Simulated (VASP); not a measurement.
# RbEuCl3 (Pm-3m) in VASP: single point with r2SCAN+U

Aim: the single point of RbEuCl3 with r2SCAN+U.

All numbers are computed with VASP 6.6.1; they aren't measurements. Logs are shortened: lines on timing, memory, paths and dates and some standing lists are left out, and cuts for length are marked.

### Step 1. The cell of the first run

It takes space group Pm-3m (No. 221, cubic). Conventional cell: a = 5.656 Å, b = 5.656 Å, c = 5.656 Å, α = 90.00°, β = 90.00°, γ = 90.00°. Within 5.2 Å of Rb (site symmetry m-3m) lie 12 Cl at 4.00 Å and 8 Eu at 4.90 Å. Eu (site symmetry m-3m) has 6 Cl at 2.83 Å within 3.7 Å. Within 3.7 Å of Cl (site symmetry 4/mmm) lie 2 Eu at 2.83 Å.

### Step 2. Single point, r2SCAN+U, collinear spin, ferromagnetic start

Input file POSCAR:

```
RbEuCl3
1.0
    5.6558250000      0.0000000000      0.0000000000
    0.0000000000      5.6558250000      0.0000000000
    0.0000000000      0.0000000000      5.6558250000
Rb Eu Cl
1 1 3
Direct
    0.5000000000      0.5000000000      0.5000000000
    0.0000000000      0.0000000000      0.0000000000
    0.5000000000      0.0000000000      0.0000000000
    0.0000000000      0.5000000000      0.0000000000
    0.0000000000      0.0000000000      0.5000000000
```

Input file INCAR.step1:

```
ALGO = Normal
EDIFF = 1E-5
ENCUT = 800
GGA = PE
GGA_COMPAT = False
ISMEAR = -1
ISPIN = 2
LASPH = True
LCHARG = False
LDAU = True
LDAUJ = 0 0 0
LDAUL = -1 3 -1
LDAUTYPE = 2
LDAUU = 0 2 0
LMAXMIX = 6
LREAL = False
LWAVE = True
MAGMOM = 0 7 0 0 0
NBANDS = 36
NELM = 200
PREC = Accurate
SIGMA = 0.15
```

Input file INCAR.step2:

```
ALGO = Normal
EDIFF = 1E-6
ENCUT = 800
GGA_COMPAT = False
ISIF = 2
ISMEAR = -1
ISPIN = 2
ISTART = 1
LASPH = True
LCHARG = False
LDAU = True
LDAUJ = 0 0 0
LDAUL = -1 3 -1
LDAUPRINT = 1
LDAUTYPE = 2
LDAUU = 0 2 0
LMAXMIX = 6
LMIXTAU = True
LORBIT = 11
LREAL = False
LWAVE = False
MAGMOM = 0 7 0 0 0
METAGGA = R2SCAN
NBANDS = 36
NELM = 200
PREC = Accurate
SIGMA = 0.15
```

Input file KPOINTS:

```
k-points
0
Gamma
  4 4 4
```

Potentials or basis: VASP PAW PBE potentials, release 64 (Rb_sv, Eu, Cl).

On the command line:

```console
$ cat potpaw_PBE.64/Rb_sv/POTCAR potpaw_PBE.64/Eu/POTCAR potpaw_PBE.64/Cl/POTCAR > POTCAR
$ cp INCAR.step1 INCAR
$ mpirun -np 1 vasp_std > vasp.out
$ cp INCAR.step2 INCAR
$ mpirun -np 1 vasp_std > vasp.out
```

OUTCAR:

```text
EDIFF = 1E-6
   ENCUT = 800
   ISIF = 2
   ISMEAR = -1
   ISPIN = 2
   ISTART = 1
   LASPH = True
   LORBIT = 11
   LREAL = False
   METAGGA = R2SCAN
   NELM = 200
   PREC = Accurate

 ion  position               nearest neighbor table
   1  0.500  0.500  0.500-   3 4.00   4 4.00   5 4.00   3 4.00   4 4.00   3 4.00   5 4.00   3 4.00
                             4 4.00   5 4.00   4 4.00   5 4.00
   2  0.000  0.000  0.000-   3 2.83   4 2.83   5 2.83   5 2.83   4 2.83   3 2.83
   3  0.500  0.000  0.000-   2 2.83   2 2.83   1 4.00   1 4.00   1 4.00   1 4.00
   4  0.000  0.500  0.000-   2 2.83   2 2.83   1 4.00   1 4.00   1 4.00   1 4.00
   5  0.000  0.000  0.500-   2 2.83   2 2.83   1 4.00   1 4.00   1 4.00   1 4.00

  LATTYP: Found a simple cubic cell.
 ALAT       =     5.6558250000

  Lattice vectors:

 A1 = (   5.6558250000,   0.0000000000,   0.0000000000)
 A2 = (   0.0000000000,   5.6558250000,   0.0000000000)
 A3 = (   0.0000000000,   0.0000000000,   5.6558250000)

Analysis of symmetry for initial positions (statically):
=====================================================================
 Subroutine PRICEL returns:
 Original cell was already a primitive cell.

 Routine SETGRP: Setting up the symmetry group for a
 simple cubic supercell.

 Subroutine GETGRP returns: Found 48 space group operations
 (whereof 48 operations were pure point group operations)
 out of a pool of 48 trial point group operations.

The static configuration has the point symmetry O_h .

Analysis of symmetry for dynamics (positions and initial velocities):
=====================================================================
 Subroutine PRICEL returns:
 Original cell was already a primitive cell.

 Routine SETGRP: Setting up the symmetry group for a
 simple cubic supercell.

 Subroutine GETGRP returns: Found 48 space group operations
 (whereof 48 operations were pure point group operations)
 out of a pool of 48 trial point group operations.

The dynamic configuration has the point symmetry O_h .

Analysis of structural, dynamic, and magnetic symmetry:
=====================================================================
 Subroutine PRICEL returns:
 Original cell was already a primitive cell.

 Routine SETGRP: Setting up the symmetry group for a
 simple cubic supercell.

 Subroutine GETGRP returns: Found 48 space group operations
 (whereof 48 operations were pure point group operations)
 out of a pool of 48 trial point group operations.

The overall configuration has the point symmetry O_h .

 Subroutine INISYM returns: Found 48 space group operations
 (whereof 48 operations are pure point group operations),
 and found     1 'primitive' translations

----------------------------------------------------------------------------------------

                                     Primitive cell

  volume of cell :     180.9205

[... 136 lines left out ...]

  0.0029 -0.0000  0.0015  0.0000  0.0000  0.0000  0.0000
 -0.0000  0.0000 -0.0000 -0.0000  0.0000  0.0000 -0.0000
  0.0015 -0.0000  0.0021 -0.0000 -0.0000 -0.0000 -0.0000
  0.0000 -0.0000 -0.0000  0.0040 -0.0000 -0.0000 -0.0000
  0.0000  0.0000 -0.0000 -0.0000  0.0021 -0.0000 -0.0015
  0.0000  0.0000 -0.0000 -0.0000 -0.0000  0.0010  0.0000
  0.0000 -0.0000 -0.0000 -0.0000 -0.0015  0.0000  0.0029

 occupancies and eigenvectors

  o =  0.0000  v =  0.0000  0.0000  0.0000  0.0000  0.0000  0.0000  0.0000  0.0000 -1.0000 -0.0000  0.0000  0.0000  0.0000  0.0000      0.0000  0.0000  0.0000  0.0000  0.0000  0.0000  0.0000  0.0000  0.0000  0.0000  0.0000  0.0000  0.0000  0.0000
  o =  0.0010  v =  0.0000  0.0000  0.0000  0.0000  0.0000  0.0000  0.0000 -0.6124 -0.0000  0.7906  0.0000  0.0008  0.0000  0.0006      0.0000  0.0000  0.0000  0.0000  0.0000  0.0000  0.0000  0.0000  0.0000  0.0000  0.0000  0.0000  0.0000  0.0000
  o =  0.0010  v =  0.0000  0.0000  0.0000  0.0000  0.0000  0.0000  0.0000  0.0006  0.0000 -0.0008  0.0000  0.7906  0.0000  0.6124      0.0000  0.0000  0.0000  0.0000  0.0000  0.0000  0.0000  0.0000  0.0000  0.0000  0.0000  0.0000  0.0000  0.0000
  o =  0.0010  v =  0.0000  0.0000  0.0000  0.0000  0.0000  0.0000  0.0000 -0.0000 -0.0000  0.0000 -0.0000  0.0000 -1.0000  0.0000      0.0000  0.0000  0.0000  0.0000  0.0000  0.0000  0.0000  0.0000  0.0000  0.0000  0.0000  0.0000  0.0000  0.0000
  o =  0.0040  v =  0.0000  0.0000  0.0000  0.0000  0.0000  0.0000  0.0000 -0.0000 -0.0000  0.0000 -1.0000 -0.0000  0.0000  0.0001      0.0000  0.0000  0.0000  0.0000  0.0000  0.0000  0.0000  0.0000  0.0000  0.0000  0.0000  0.0000  0.0000  0.0000
  o =  0.0040  v =  0.0000  0.0000  0.0000  0.0000  0.0000  0.0000  0.0000  0.7906 -0.0000  0.6124 -0.0000 -0.0000 -0.0000  0.0000      0.0000  0.0000  0.0000  0.0000  0.0000  0.0000  0.0000  0.0000  0.0000  0.0000  0.0000  0.0000  0.0000  0.0000
  o =  0.0040  v =  0.0000  0.0000  0.0000  0.0000  0.0000  0.0000  0.0000  0.0000  0.0000  0.0000 -0.0001  0.6124  0.0000 -0.7906      0.0000  0.0000  0.0000  0.0000  0.0000  0.0000  0.0000  0.0000  0.0000  0.0000  0.0000  0.0000  0.0000  0.0000
  o =  0.9751  v =  0.0000 -1.0000  0.0000 -0.0000 -0.0000 -0.0000  0.0000  0.0000  0.0000  0.0000  0.0000  0.0000  0.0000  0.0000      0.0000  0.0000  0.0000  0.0000  0.0000  0.0000  0.0000  0.0000  0.0000  0.0000  0.0000  0.0000  0.0000  0.0000
  o =  0.9760  v =  0.7905  0.0000  0.6124  0.0023 -0.0044 -0.0000  0.0057  0.0000  0.0000  0.0000  0.0000  0.0000  0.0000  0.0000      0.0000  0.0000  0.0000  0.0000  0.0000  0.0000  0.0000  0.0000  0.0000  0.0000  0.0000  0.0000  0.0000  0.0000
  o =  0.9760  v =  0.0060 -0.0000  0.0046 -0.3235  0.5794  0.0000 -0.7480  0.0000  0.0000  0.0000  0.0000  0.0000  0.0000  0.0000      0.0000  0.0000  0.0000  0.0000  0.0000  0.0000  0.0000  0.0000  0.0000  0.0000  0.0000  0.0000  0.0000  0.0000
  o =  0.9760  v =  0.0001 -0.0000  0.0001  0.9462  0.1981 -0.0000 -0.2558  0.0000  0.0000  0.0000  0.0000  0.0000  0.0000  0.0000      0.0000  0.0000  0.0000  0.0000  0.0000  0.0000  0.0000  0.0000  0.0000  0.0000  0.0000  0.0000  0.0000  0.0000
  o =  0.9766  v = -0.0000  0.0000  0.0000 -0.0000 -0.0028 -1.0000 -0.0021  0.0000  0.0000  0.0000  0.0000  0.0000  0.0000  0.0000      0.0000  0.0000  0.0000  0.0000  0.0000  0.0000  0.0000  0.0000  0.0000  0.0000  0.0000  0.0000  0.0000  0.0000
  o =  0.9766  v =  0.0000 -0.0000 -0.0000  0.0000  0.7906 -0.0035  0.6124  0.0000  0.0000  0.0000  0.0000  0.0000  0.0000  0.0000      0.0000  0.0000  0.0000  0.0000  0.0000  0.0000  0.0000  0.0000  0.0000  0.0000  0.0000  0.0000  0.0000  0.0000
  o =  0.9766  v = -0.6124  0.0000  0.7906  0.0000  0.0000  0.0000  0.0000  0.0000  0.0000  0.0000  0.0000  0.0000  0.0000  0.0000      0.0000  0.0000  0.0000  0.0000  0.0000  0.0000  0.0000  0.0000  0.0000  0.0000  0.0000  0.0000  0.0000  0.0000

 number of electron      46.9999998 magnetization       6.9965868

 Free energy of the ion-electron system (eV)
  ---------------------------------------------------
  ext. energy  EPLUGINS =         0.00000000
  ---------------------------------------------------
  free energy    TOTEN  =       -83.96464265 eV

  energy without entropy =      -83.95630503  energy(sigma->0) =      -83.96047384

 E-fermi :   2.9674     XC(G=0):  -7.7701

 val. band max:        1.9889760446   @ k =   0.0000   0.0000   0.0000
 cond. band min:       3.2246769140   @ k =   0.0000   0.0000   0.0000
 fundamental gap:      1.2357008694
 Fermi energy:         2.9674096128

 spin component 1

 k-point     1 :       0.0000    0.0000    0.0000
  band No.  band energies     occupation
      1     -40.3011      1.00000
      2     -27.6936      1.00000
      3     -18.6824      1.00000
      4     -18.6824      1.00000
      5     -18.6824      1.00000
      6     -15.2126      1.00000
[... 369 lines left out ...]
     34       6.3360      0.00000
     35       8.1706      0.00000
 Fermi energy:         2.9674096128

 spin component 2

 k-point     1 :       0.0000    0.0000    0.0000
  band No.  band energies     occupation
      1     -36.5835      1.00000
      2     -27.6933      1.00000
      3     -16.1561      1.00000
      4     -16.1561      1.00000
      5     -16.1561      1.00000
      6     -15.2146      1.00000
[... 369 lines left out ...]
     34       9.0496      0.00000
     35       9.0496      0.00000
 [bands above 35 left out]

------------------------ aborting loop because EDIFF is reached ----------------------------------------

  FORCE on cell =-STRESS in cart. coord.  units (eV):
  Direction    XX          YY          ZZ          XY          YZ          ZX
  --------------------------------------------------------------------------------------
  -------------------------------------------------------------------------------------
  Total       -0.5399333     -0.5399333     -0.5399333     -0.0000000     -0.0000000      0.0000000
  in kB       -4.7814849     -4.7814849     -4.7814849     -0.0000000     -0.0000000      0.0000000
  external PRESSURE =      -4.7814849 kB  Pullay stress =       0.0000000 kB

 VOLUME and BASIS-vectors are now :
 -----------------------------------------------------------------------------
  energy-cutoff  :      800.00
  volume of cell :      180.92
      direct lattice vectors                 reciprocal lattice vectors
     5.655825000  0.000000000  0.000000000     0.176808865  0.000000000  0.000000000
     0.000000000  5.655825000  0.000000000     0.000000000  0.176808865  0.000000000
     0.000000000  0.000000000  5.655825000     0.000000000  0.000000000  0.176808865

 POSITION                                       TOTAL-FORCE (eV/Angst)
 -----------------------------------------------------------------------------------
      2.82791      2.82791      2.82791         0.000000      0.000000      0.000000
      0.00000      0.00000      0.00000         0.000000      0.000000      0.000000
      2.82791      0.00000      0.00000         0.000000      0.000000      0.000000
      0.00000      2.82791      0.00000         0.000000      0.000000      0.000000
      0.00000      0.00000      2.82791         0.000000      0.000000      0.000000
 -----------------------------------------------------------------------------------
    total drift:                                0.000000     -0.000000      0.000000

  FREE ENERGIE OF THE ION-ELECTRON SYSTEM (eV)
  ---------------------------------------------------
  free  energy   TOTEN  =       -83.9646426493 eV

  energy  without entropy=      -83.9563050300  energy(sigma->0) =      -83.96047384

 total charge

# of ion       s       p       d       f       tot
--------------------------------------------------
    1        1.933   5.409   0.005   0.000   7.347
    2        2.033   5.837   0.203   6.840  14.913
    3        1.598   3.597   0.000   0.000   5.195
    4        1.598   3.597   0.000   0.000   5.195
    5        1.598   3.597   0.000   0.000   5.195
--------------------------------------------------
tot          8.759  22.038   0.208   6.840  37.845

 magnetization (x)

# of ion       s       p       d       f       tot
--------------------------------------------------
    1        0.000   0.000   0.000   0.000   0.000
    2       -0.028  -0.197   0.030   6.811   6.617
    3       -0.002  -0.019   0.000   0.000  -0.021
    4       -0.002  -0.019   0.000   0.000  -0.021
    5       -0.002  -0.019   0.000   0.000  -0.021
--------------------------------------------------
tot         -0.033  -0.253   0.030   6.811   6.555
```

Wall time 41 min (1 thread of Intel Xeon 8259CL, shared host); peak memory 0.73 GiB.

Results:

* Free energy: -83.9646 eV
* Pressure: -0.5 GPa
* Band gap on the k mesh: 1.24 eV
* Net moment: 7.00 μB per cell
* Site moments: Rb +0.00; Eu +6.62; Cl -0.02 μB
* Valence electrons inside the program's atomic spheres: Rb 7.35; Eu 14.91; Cl 5.20

Levels at points of the mesh, in eV from the valence-band top:
Spin up:
```
           k point  band 23  band 24  band 25  band 26  band 27  band 28  band 29  band 30  band 31  band 32
(0.00, 0.00, 0.00)    -0.10    -0.10     0.00     0.00     0.00     1.24     2.00     2.00     2.00     3.37
(0.50, 0.00, 0.00)    -0.14    -0.12    -0.10    -0.03    -0.03     2.18     2.93     3.04     3.19     3.19
(0.50, 0.50, 0.00)    -0.17    -0.15    -0.11    -0.11    -0.09     3.23     3.23     3.70     3.77     4.51
(0.50, 0.50, 0.50)    -0.18    -0.18    -0.18    -0.18    -0.16     3.18     3.85     3.85     3.85     4.35
```
Spin down:
| k point | band 17 | band 18 | band 19 | band 20 | band 21 | band 22 | band 23 | band 24 |
| --- | --- | --- | --- | --- | --- | --- | --- | --- |
| (0.00, 0.00, 0.00) | -4.51 | -4.29 | -4.29 | -4.29 | 1.32 | 2.63 | 2.63 | 2.63 |
| (0.50, 0.00, 0.00) | -4.74 | -4.60 | -4.35 | -4.35 | 2.90 | 2.94 | 3.28 | 3.94 |
| (0.50, 0.50, 0.00) | -4.69 | -4.69 | -4.61 | -4.10 | 3.85 | 3.98 | 3.98 | 4.32 |
| (0.50, 0.50, 0.50) | -5.35 | -4.09 | -4.09 | -4.09 | 3.13 | 3.86 | 3.86 | 3.86 |

Eigenvalues of the final occupation matrices:
```
    site  spin  trace                         eigenvalues
site 2 f     1   6.83  0.98 0.98 0.98 0.98 0.98 0.98 0.98
site 2 f     2   0.01  0.00 0.00 0.00 0.00 0.00 0.00 0.00
```

Caveat: the PAW data sets were made with another functional, which shifts forces and pressure a little; spin-orbit coupling is left out, which moves the levels of the heavy elements; a cell with one magnetic atom can't hold antiferromagnetic order, which such compounds often take. The state reached can hang on the start; a lower one may exist.
